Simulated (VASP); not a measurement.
# A single sheet of In3Te4: what the settings do to the work function, part 2 of 5

How far does the level below the vacuum of a single sheet of In3Te4 depend on the numerical settings, and how far on the functional?

VASP 6.6.1, plane waves and PAW; the level of theory is named at each step.

So far, highest filled level below the vacuum (eV): step 2 (the base run) 5.00.

## 3. Another mesh, mesh points along a 3, k-mesh 3×3×1

Level of this step: PBEsol; plane waves and PAW (Te, In) (VASP).

The mesh decides how well the Fermi level or the band edge is found.

INCAR reads:

```
SYSTEM = In3Te4
PREC = Normal
ENCUT = 350
EDIFF = 1E-06
NELM = 120
ISMEAR = 0
SIGMA = 0.05
LREAL = .FALSE.
ALGO = Normal
GGA = PS
NBANDS = 23
LORBIT = 11
LWAVE = .FALSE.
LCHARG = .FALSE.
NCORE = 4
IDIPOL = 3
LDIPOL = .TRUE.
DIPOL = 0.5 0.5 0.5
LVHAR = .TRUE.
LVACPOTAV = .TRUE.
```

POSCAR reads:

```
In3Te4
1.0
    4.3405758950      0.0000000000      0.0000000000
   -2.1702879470      3.7590489920      0.0000000000
    0.0000000000      0.0000000000     25.6978597092
Te In
4 3
Direct
    0.6666666670      0.3333333330      0.7081469010
    0.3333333330      0.6666666670      0.5690649370
    0.0000000000      0.0000000000      0.4309350630
    0.6666666670      0.3333333330      0.2918530990
    0.0000000000      0.0000000000      0.6508141500
    0.6666666670      0.3333333330      0.5000000000
    0.3333333330      0.6666666670      0.3491858500
```

KPOINTS reads:

```
Automatic mesh
0
Gamma
3 3 1
0 0 0
```

Potentials, in the order of the species: Te and In (PBE family, release 64).

On the command line:

```
$ mpirun -np 4 vasp_std
```

What it wrote:

```text
[banner, memory and clock lines left out]
running    4 mpi-ranks, on    1 nodes
 distrk:  each k-point on    4 cores,    1 groups
 distr:  one band on    4 cores,    1 groups

 POSCAR found type information on POSCAR TeIn
 POSCAR found :  2 types and       7 ions
 [... a notice as in an earlier step ...]

 LDA part: xc-table for (Slater+PW92), standard interpolation
 POSCAR, INCAR and KPOINTS ok, starting setup
 FFT: planning ... GRIDC
 FFT: planning ... GRID_SOFT
 FFT: planning ... GRID
 WAVECAR not read
 entering main loop
       N       E                     dE             d eps       ncg     rms          rms(c)
DAV:   1     0.160824262271E+03    0.16082E+03   -0.81679E+03   138   0.749E+02
DAV:   2    -0.643450737657E+01   -0.16726E+03   -0.16239E+03   198   0.147E+02
DAV:   3    -0.236844893634E+02   -0.17250E+02   -0.17035E+02   173   0.517E+01
DAV:   4    -0.244388920346E+02   -0.75440E+00   -0.75331E+00   204   0.126E+01
DAV:   5    -0.244595403246E+02   -0.20648E-01   -0.20647E-01   213   0.237E+00    0.886E+00
DAV:   6    -0.240772148406E+02    0.38233E+00   -0.47535E-01   180   0.244E+00    0.580E+00
DAV:   7    -0.240271618468E+02    0.50053E-01   -0.60468E-01   174   0.305E+00    0.155E+00
DAV:   8    -0.239900139496E+02    0.37148E-01   -0.20029E-01   166   0.228E+00    0.803E-01
DAV:   9    -0.239839542265E+02    0.60597E-02   -0.51452E-02   159   0.953E-01    0.539E-01
DAV:  10    -0.239848182099E+02   -0.86398E-03   -0.23815E-02   196   0.679E-01    0.248E-01
DAV:  11    -0.239835380800E+02    0.12801E-02   -0.13986E-02   182   0.490E-01    0.122E-01
DAV:  12    -0.239833100132E+02    0.22807E-03   -0.11806E-03   159   0.182E-01    0.648E-02
DAV:  13    -0.239833014008E+02    0.86124E-05   -0.35463E-04   189   0.779E-02    0.399E-02
DAV:  14    -0.239832954996E+02    0.59012E-05   -0.13764E-04   174   0.430E-02    0.389E-02
DAV:  15    -0.239833062271E+02   -0.10727E-04   -0.27226E-05   173   0.245E-02    0.266E-02
DAV:  16    -0.239833341406E+02   -0.27914E-04   -0.13248E-05   159   0.141E-02    0.771E-03
DAV:  17    -0.239833525351E+02   -0.18395E-04   -0.14910E-05   166   0.134E-02    0.994E-03
DAV:  18    -0.239833607542E+02   -0.82191E-05   -0.14221E-06   125   0.570E-03    0.987E-03
DAV:  19    -0.239833806290E+02   -0.19875E-04   -0.28113E-06   142   0.573E-03    0.553E-03
DAV:  20    -0.239833922237E+02   -0.11595E-04   -0.14422E-06   134   0.407E-03    0.272E-03
DAV:  21    -0.239834024349E+02   -0.10211E-04   -0.16547E-07   118   0.167E-03    0.172E-03
DAV:  22    -0.239834141763E+02   -0.11741E-04   -0.28218E-07   126   0.160E-03    0.123E-03
DAV:  23    -0.239834191022E+02   -0.49259E-05   -0.10138E-07    97   0.971E-04    0.916E-04
DAV:  24    -0.239834218309E+02   -0.27287E-05   -0.75541E-08   104   0.775E-04    0.113E-03
DAV:  25    -0.239834220709E+02   -0.23997E-06   -0.14508E-08    90   0.425E-04
 [... a notice as in an earlier step ...]

   1 F= -.23983422E+02 E0= -.23973893E+02  d E =-.190586E-01
```

It took 8.6 s on 4 MPI ranks of Intel Xeon Platinum 8259CL at 2.50GHz (Skylake/Cascade Lake), shared host; peak memory 0.52 GiB.

From OUTCAR (step 3):

```text
 Found      3 irreducible k-points:

   k-points           NKPTS =      3   k-points in BZ     NKDIM =      3   number of bands    NBANDS=     23

   NELECT =      33.0000    total number of electrons

 E-fermi :  -0.4098

 k-point     1 :       0.0000    0.0000    0.0000
  band No.  band energies     occupation
    ...
     12      -0.5982      2.00000
     13      -0.4852      1.96702
     14      -0.4852      1.96702
     15      -0.4296      1.42548
     16      -0.4296      1.42547
     17       0.3589      0.00000
     18       1.2541      0.00000
     19       1.7672      0.00000
     20       2.2018      0.00000
     21       3.2315      0.00000
    ...

 k-point     2 :       0.3333    0.0000    0.0000
  band No.  band energies     occupation
    ...
     13      -1.5212      2.00000
     14      -1.0615      2.00000
     15      -0.6973      2.00000
     16      -0.4680      1.90009
     17      -0.4554      1.80241
     18       0.6201      0.00000
     19       1.7926      0.00000
     20       2.7337      0.00000
     21       3.8255      0.00000
     22       3.8696      0.00000
    ...

  Total       -1.2898432     -1.2898432     -4.6324645     -0.0000000      0.0000000      0.0000000
  in kB       -4.9286186     -4.9286186    -17.7011055     -0.0000000      0.0000000      0.0000000
  external PRESSURE =      -9.1861142 kB  Pullay stress =       0.0000000 kB

 POSITION                                       TOTAL-FORCE (eV/Angst)
 -----------------------------------------------------------------------------------
      2.17029      1.25302     18.19786        -0.000000      0.000000     -0.244006
     -0.00000      2.50603     14.62375         0.000000     -0.000000      0.183642
      0.00000      0.00000     11.07411        -0.000000     -0.000000     -0.183642
      2.17029      1.25302      7.50000        -0.000000      0.000000      0.244006
      0.00000      0.00000     16.72453         0.000000      0.000000     -0.342699
      2.17029      1.25302     12.84893         0.000000      0.000000      0.000000
     -0.00000      2.50603      8.97333        -0.000000     -0.000000      0.342699
 -----------------------------------------------------------------------------------
    total drift:                               -0.000001      0.000001     -0.000018

  FREE ENERGIE OF THE ION-ELECTRON SYSTEM (eV)
  ---------------------------------------------------
  free  energy   TOTEN  =       -23.9834220709 eV

  energy  without entropy=      -23.9643634337  energy(sigma->0) =      -23.97389275

 vacuum level on the upper side and lower side of the slab         5.128         5.128

 total charge
# of ion       s       p       d       tot
------------------------------------------
    1        1.382   1.985   0.016   3.384
    2        1.380   1.957   0.025   3.362
    3        1.380   1.957   0.025   3.362
    4        1.382   1.985   0.016   3.384
    5        1.169   1.059   0.164   2.391
    6        1.268   0.950   0.146   2.364
    7        1.169   1.059   0.164   2.391
--------------------------------------------------
tot          9.131  10.951   0.556  20.638

[... 8 parts as in an earlier step ...]

[... 3 further parts left out ...]
```

Numbers from this step:

```yaml
electronic_cycles: 25
free_energy_toten: -23.98 eV
energy_at_zero_smearing: -23.97 eV
fermi_energy: -0.4098 eV
vacuum_levels: 5.128, 5.128 eV
work_functions_of_the_upper_and_lower_face: 5.538, 5.538 eV
highest_filled_level_below_the_vacuum: 5.538 eV
```

Force by atom:

```tsv
atom	x (eV/Å)	y (eV/Å)	z (eV/Å)	size
Te1	0.000	0.000	-0.244	0.244
Te2	0.000	0.000	0.184	0.184
Te3	0.000	0.000	-0.184	0.184
Te4	0.000	0.000	0.244	0.244
In5	0.000	0.000	-0.343	0.343
In6	0.000	0.000	0.000	0.000
In7	0.000	0.000	0.343	0.343
```

Against the base run its depth below the vacuum changes by +0.54 eV and the energy by +103.8 meV an atom.

## 4. Another mesh, mesh points along a 6, k-mesh 6×6×1

Edit INCAR of step 3 so:

```diff
@@ -14,3 +14,3 @@
 LCHARG = .FALSE.
-NCORE = 4
+KPAR = 4
 IDIPOL = 3
```

POSCAR is that of step 3.

KPOINTS reads:

```
Automatic mesh
0
Gamma
6 6 1
0 0 0
```

On the command line:

```
$ mpirun -np 4 vasp_std
```

What it wrote:

```text
[banner, memory and clock lines left out]
running    4 mpi-ranks, on    1 nodes
[...]
[... a notice as in an earlier step ...]

 LDA part: xc-table for (Slater+PW92), standard interpolation
 POSCAR, INCAR and KPOINTS ok, starting setup
[...]
entering main loop
       N       E                     dE             d eps       ncg     rms          rms(c)
DAV:   1     0.161112297539E+03    0.16111E+03   -0.81563E+03   322   0.750E+02
DAV:   2    -0.720475796108E+01   -0.16832E+03   -0.16219E+03   487   0.146E+02
DAV:   3    -0.243192873600E+02   -0.17115E+02   -0.16945E+02   392   0.513E+01
DAV:   4    -0.250914562249E+02   -0.77217E+00   -0.77115E+00   484   0.125E+01
[...]
DAV:  22    -0.246903855657E+02   -0.21331E-05   -0.44621E-08   252   0.891E-04    0.131E-03
DAV:  23    -0.246903873184E+02   -0.17527E-05   -0.45064E-08   245   0.634E-04    0.486E-04
DAV:  24    -0.246903874151E+02   -0.96677E-07   -0.94915E-09   203   0.335E-04
 [... a notice as in an earlier step ...]

   1 F= -.24690387E+02 E0= -.24686618E+02  d E =-.753872E-02
```

Wall time 18 s (4 MPI ranks); peak memory 0.91 GiB.

From OUTCAR (step 4):

```text
  Total       -3.6273319     -3.6273319     -3.0207681     -0.0000000      0.0000000     -0.0000000
  in kB      -13.8603941    -13.8603941    -11.5426537     -0.0000000      0.0000000     -0.0000000
  external PRESSURE =     -13.0878140 kB  Pullay stress =       0.0000000 kB

 POSITION                                       TOTAL-FORCE (eV/Angst)
 -----------------------------------------------------------------------------------
      2.17029      1.25302     18.19786         0.000000     -0.000000     -0.282060
     -0.00000      2.50603     14.62375        -0.000000     -0.000000      0.005000
      0.00000      0.00000     11.07411         0.000000     -0.000000     -0.005000
      2.17029      1.25302      7.50000        -0.000000      0.000000      0.282060
      0.00000      0.00000     16.72453         0.000000     -0.000000     -0.000524
      2.17029      1.25302     12.84893        -0.000000     -0.000000     -0.000000
     -0.00000      2.50603      8.97333        -0.000000      0.000000      0.000524
 -----------------------------------------------------------------------------------
    total drift:                               -0.000001      0.000001     -0.000018

  FREE ENERGIE OF THE ION-ELECTRON SYSTEM (eV)
  ---------------------------------------------------
  free  energy   TOTEN  =       -24.6903874151 eV

  energy  without entropy=      -24.6828486994  energy(sigma->0) =      -24.68661806

[... 1 part as in an earlier step ...]

[... 2 further parts left out ...]
[key lines of the parts left out:]
E-fermi :  -0.0168
```

Against the base run its depth below the vacuum changes by +0.21 eV and the energy by +2.0 meV an atom.

## 5. Another mesh, mesh points along a 12, k-mesh 12×12×1

INCAR is that of step 4.

POSCAR is that of step 4.

KPOINTS reads:

```
Automatic mesh
0
Gamma
12 12 1
0 0 0
```

On the command line:

```
$ mpirun -np 4 vasp_std
```

What it wrote:

```text
[... set-up lines as in an earlier step ...]
 entering main loop
       N       E                     dE             d eps       ncg     rms          rms(c)
DAV:   1     0.164847524095E+03    0.16485E+03   -0.81574E+03   874   0.750E+02
DAV:   2    -0.665490503398E+01   -0.17150E+03   -0.16631E+03  1271   0.148E+02
DAV:   3    -0.242993868434E+02   -0.17644E+02   -0.17445E+02  1091   0.521E+01
DAV:   4    -0.251043009804E+02   -0.80491E+00   -0.80384E+00  1327   0.128E+01
[...]
DAV:  22    -0.247109267928E+02   -0.34050E-05   -0.67937E-08   689   0.104E-03    0.150E-03
DAV:  23    -0.247109289986E+02   -0.22058E-05   -0.49377E-08   661   0.682E-04    0.136E-03
DAV:  24    -0.247109296145E+02   -0.61595E-06   -0.22430E-08   633   0.527E-04
 [... a notice as in an earlier step ...]

   1 F= -.24710930E+02 E0= -.24709338E+02  d E =-.318362E-02
```

Elapsed: 36 s, on 4 MPI ranks; peak memory 1.1 GiB; 2.3 min of CPU time.

Parts of OUTCAR (step 5):

```text
  Total       -3.6351208     -3.6351208     -3.2350942     -0.0000000     -0.0000000      0.0000000
  in kB      -13.8901565    -13.8901565    -12.3616150     -0.0000000     -0.0000000      0.0000000
  external PRESSURE =     -13.3806427 kB  Pullay stress =       0.0000000 kB

 POSITION                                       TOTAL-FORCE (eV/Angst)
 -----------------------------------------------------------------------------------
      2.17029      1.25302     18.19786        -0.000000      0.000000     -0.294898
     -0.00000      2.50603     14.62375        -0.000000     -0.000000      0.009695
      0.00000      0.00000     11.07411        -0.000000     -0.000000     -0.009695
      2.17029      1.25302      7.50000         0.000000     -0.000000      0.294898
      0.00000      0.00000     16.72453         0.000000      0.000000     -0.012579
      2.17029      1.25302     12.84893        -0.000000      0.000000     -0.000000
     -0.00000      2.50603      8.97333        -0.000000     -0.000000      0.012579
 -----------------------------------------------------------------------------------
    total drift:                               -0.000001      0.000001     -0.000018

  FREE ENERGIE OF THE ION-ELECTRON SYSTEM (eV)
  ---------------------------------------------------
  free  energy   TOTEN  =       -24.7109296145 eV

  energy  without entropy=      -24.7077459967  energy(sigma->0) =      -24.70933781

[... 1 part as in an earlier step ...]

[... 2 further parts left out ...]
[key lines of the parts left out:]
E-fermi :   0.0934
```

Against the base run its depth below the vacuum changes by +0.11 eV and the energy by -1.3 meV an atom.

## 6. Comparing the runs

Times are for 4 MPI ranks of Intel Xeon Platinum 8259CL at 2.50GHz (Skylake/Cascade Lake), shared host. The runs compared:

```tsv
no.	mesh points along a	highest filled level below the vacuum (eV)	energy at zero smearing (eV)	time	memory (GiB)
1	3	5.538	-23.97	8.6 s	0.52
2	6	5.214	-24.69	18 s	0.91
3	12	5.106	-24.71	36 s	1.1
```

(Continued in part 3 of 5.)

[Lines on the potential files, build, host, timing and source positions are cut from VASP's logs without a mark.]

[Logs are printed without paths, hosts, clocks, repeated set-up lines and the standing remarks that a program may print on its own settings, such as how far it seeks lower states.]

[Hosts, paths, dates, database ids (printed as entryN), source tags and the programs' standing remarks are cut or masked in the printed files.]

[Runs that stopped without an error message from VASP are left out.]

[In band tables of VASP the shares of atoms and orbitals are scaled to a sum of 1 inside the atoms' spheres.]
